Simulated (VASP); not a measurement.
# HfH2 (I4/mmm) in VASP: further runs

One crystal, HfH2, is run at these levels: LDA; tasks: single point.

Program: VASP 6.6.1. These are calculated values, not measurements. Logs are shortened: lines on timing, memory, paths and dates and some standing lists are left out, and cuts for length are marked.

### Step 1. Starting point

The structure is tetragonal, space group I4/mmm (No. 139). The conventional cell has a = 3.461 Å, b = 3.461 Å, c = 4.290 Å, α = 90.00°, β = 90.00°, γ = 90.00°. Around Hf (site symmetry 4/mmm) lie 8 H at 2.04 Å. H (site symmetry -4m2) has 4 Hf at 2.04 Å and 2 H at 2.14 Å as nearest neighbours.

The cell comes from a database or a generator and needn't be the stable form of this composition.

### Step 2. Single point, LDA

Contents of INCAR:

```
SYSTEM = HfH2
PREC = Accurate
ENCUT = 520
EDIFF = 1E-6
ISMEAR = -1
SIGMA = 0.05
LREAL = .FALSE.
LASPH = .TRUE.
NELM = 100
ALGO = Normal
ISIF = 2
LWAVE = .FALSE.
LCHARG = .FALSE.
NBANDS = 13
```

Contents of KPOINTS:

```
regular mesh
0
G
  11 11 11
  0 0 0
```

Contents of POSCAR:

```
HfH2
1.0
   -1.7307056792      1.7307056792      2.1447997069
    1.7307056792     -1.7307056792      2.1447997069
    1.7307056792      1.7307056792     -2.1447997069
Hf H
1 2
Direct
    0.0000000000      0.0000000000      0.0000000000
    0.2500000000      0.7500000000      0.5000000000
    0.7500000000      0.2500000000      0.5000000000
```

Potentials or basis: VASP PAW LDA potentials, release 64 (Hf_pv, H).

Run with:

```sh
> cat potpaw_LDA.64/Hf_pv/POTCAR potpaw_LDA.64/H/POTCAR > POTCAR
> mpirun -np 1 vasp_std > vasp.out
```

OUTCAR:

```text
SYSTEM = HfH2
   PREC = Accurate
   ENCUT = 520
   EDIFF = 1E-6
   ISMEAR = -1
   LREAL = .FALSE.
   LASPH = .TRUE.
   NELM = 100
   ISIF = 2

 ion  position               nearest neighbor table
   1  0.000  0.000  0.000-   2 2.04   3 2.04   2 2.04   3 2.04   3 2.04   2 2.04   3 2.04   2 2.04

   2  0.250  0.750  0.500-   1 2.04   1 2.04   1 2.04   1 2.04
   3  0.750  0.250  0.500-   1 2.04   1 2.04   1 2.04   1 2.04

  LATTYP: Found a body centered tetragonal cell.
 ALAT       =     3.4614113584
 C/A-ratio  =     1.2392631125

  Lattice vectors:

 A1 = (  -1.7307056792,   1.7307056792,   2.1447997069)
 A2 = (   1.7307056792,  -1.7307056792,   2.1447997069)
 A3 = (   1.7307056792,   1.7307056792,  -2.1447997069)

Analysis of symmetry for initial positions (statically):
=====================================================================
 Subroutine PRICEL returns:
 Original cell was already a primitive cell.

 Routine SETGRP: Setting up the symmetry group for a
 body centered tetragonal supercell.

 Subroutine GETGRP returns: Found 16 space group operations
 (whereof 16 operations were pure point group operations)
 out of a pool of 16 trial point group operations.

The static configuration has the point symmetry D_4h.

Analysis of symmetry for dynamics (positions and initial velocities):
=====================================================================
 Subroutine PRICEL returns:
 Original cell was already a primitive cell.

 Routine SETGRP: Setting up the symmetry group for a
 body centered tetragonal supercell.

 Subroutine GETGRP returns: Found 16 space group operations
 (whereof 16 operations were pure point group operations)
 out of a pool of 16 trial point group operations.

The dynamic configuration has the point symmetry D_4h.

 Subroutine INISYM returns: Found 16 space group operations
 (whereof 16 operations are pure point group operations),
 and found     1 'primitive' translations

----------------------------------------------------------------------------------------

                                     Primitive cell

  volume of cell :      25.6976

  direct lattice vectors                    reciprocal lattice vectors
    -1.730705679  1.730705679  2.144799707     0.000000000  0.288899497  0.233122001
     1.730705679 -1.730705679  2.144799707     0.288899497  0.000000000  0.233122001
     1.730705679  1.730705679 -2.144799707     0.288899497  0.288899497  0.000000000

  length of vectors
     3.254358628  3.254358628  3.254358628     0.371226059  0.371226059  0.408565587

[... 88 lines left out ...]
   ISIF   =      2    stress and relaxation
   ISYM   =      2    0-nonsym 1-usesym 2-fastsym
   POTIM  = 0.5000    time-step for ionic-motion
   TEBEG  =    0.0;   TEEND  =   0.0 temperature during run
   PSTRESS=    0.0 pullay stress
   NELECT =      12.0000    total number of electrons
   NUPDOWN=      -1.0000    fix difference up-down
   EMIN   =  10.00;   EMAX   =-10.00  energy-range for DOS
   EFERMI =   0.00;   METHOD = LEGACY
   ISMEAR =    -1;   SIGMA  =   0.05  broadening in eV -4-tet -1-fermi 0-gaus
   EFERMI_NEDOS =   21; number of points for ismear=-14 and -15
   IALGO  =     38    algorithm
   IMIX   =      4    mixing-type and parameters
     AMIX     =   0.40;   BMIX     =  1.00
     AMIX_MAG =   1.60;   BMIX_MAG =  1.00
  volume/ion in A,a.u.               =       8.57        57.81
  Fermi-wavevector in a.u.,A,eV,Ry     =   1.270099  2.400139 21.948253  1.613151
  Thomas-Fermi vector in A             =   2.403104
   LORBIT       =      0    0 simple, 1 ext, 2 COOP (PROOUT), +10 PAW based schemes
   GGA     = CA    functional components
   LHFCALC =     F    Hartree Fock is set to
   AEXX    =    0.0000 exact exchange contribution
   IVDW    =     0    specifies the selected vdW correction
   LEPSILON=     F    determine dielectric tensor
   LRPA    =     F    only Hartree local field effects (RPA)
 non-spin polarized calculation
  energy-cutoff  :      520.00
  volume of cell :       25.70
 maximum number of plane-waves:       720
   NGX = 13   NGY = 13   NGZ = 13

 number of electron      12.0000000 magnetization

 Free energy of the ion-electron system (eV)
  ---------------------------------------------------
  ext. energy  EPLUGINS =         0.00000000
  ---------------------------------------------------
  free energy    TOTEN  =       -19.48550335 eV

  energy without entropy =      -19.48064473  energy(sigma->0) =      -19.48307404

 E-fermi :   5.3877     XC(G=0): -11.7235

 val. band max:        5.3144904387   @ k =  -0.1818   0.0909  -0.0000
 cond. band min:       5.3898532431   @ k =  -0.1818   0.4545   0.1818
 fundamental gap:      0.0753628044
 Fermi energy:         5.3876707908

 k-point     1 :       0.0000    0.0000    0.0000
  band No.  band energies     occupation
      1     -25.3182      2.00000
      2     -25.3182      2.00000
      3     -25.2530      2.00000
      4      -5.9120      2.00000
      5       4.2869      2.00000
      6       4.8803      1.99992
      7       4.8803      1.99992
      8       5.7399      0.00174
      9       7.1800      0.00000
     10       8.6306      0.00000
     11      17.0257      0.00000
     12      17.2404      0.00000
     13      17.3498      0.00000
[... 354 lines left out ...]
  band No.  band energies     occupation
      1     -25.5136      2.00000
      2     -25.3497      2.00000
      3     -25.3225      2.00000
      4      -4.7798      2.00000
      5       1.1553      2.00000
      6       5.6595      0.00867
      7       5.8743      0.00012
      8       6.2838      0.00000
      9       8.5929      0.00000
     10       9.2693      0.00000
     11      15.5953      0.00000
     12      17.0352      0.00000
     13      17.9156      0.00000

 [... further k-points ...]
[... 5 lines left out ...]
  --------------------------------------------------------------------------------------
  -------------------------------------------------------------------------------------
  Total       -0.8137362     -0.8137362     -0.7917020      0.0000000     -0.0000000      0.0000000
  in kB      -50.7342297    -50.7342297    -49.3604533      0.0000000     -0.0000000      0.0000000
  external PRESSURE =     -50.2763042 kB  Pullay stress =       0.0000000 kB

 VOLUME and BASIS-vectors are now :
 -----------------------------------------------------------------------------
  energy-cutoff  :      520.00
  volume of cell :       25.70
      direct lattice vectors                 reciprocal lattice vectors
    -1.730705679  1.730705679  2.144799707     0.000000000  0.288899497  0.233122001
     1.730705679 -1.730705679  2.144799707     0.288899497  0.000000000  0.233122001
     1.730705679  1.730705679 -2.144799707     0.288899497  0.288899497  0.000000000

 POSITION                                       TOTAL-FORCE (eV/Angst)
 -----------------------------------------------------------------------------------
      0.00000      0.00000      0.00000        -0.000000      0.000000      0.000000
      1.73071     -0.00000      1.07240        -0.000000      0.000000      0.000000
     -0.00000      1.73071      1.07240         0.000000     -0.000000     -0.000000
 -----------------------------------------------------------------------------------
    total drift:                               -0.000000      0.000000      0.000000

  FREE ENERGIE OF THE ION-ELECTRON SYSTEM (eV)
  ---------------------------------------------------
  free  energy   TOTEN  =       -19.4855033476 eV

  energy  without entropy=      -19.4806447277  energy(sigma->0) =      -19.48307404
```

It took 22 s on 1 thread of AMD EPYC 9R45 (Zen 5), shared host; peak memory 0.12 GiB.

Results:

| Quantity | Value |
| --- | --- |
| Free energy | -19.4855 eV |
| Pressure | -5.0 GPa |
| Band gap on the k mesh | none (metal or under the smearing width) |

Stress tensor (GPa, compression positive):
```
-5.07  0.00  0.00
 0.00 -5.07  0.00
 0.00  0.00 -4.94
```

Spin-orbit coupling is left out, which matters for the levels of Hf.

[end of part 1 of 2]
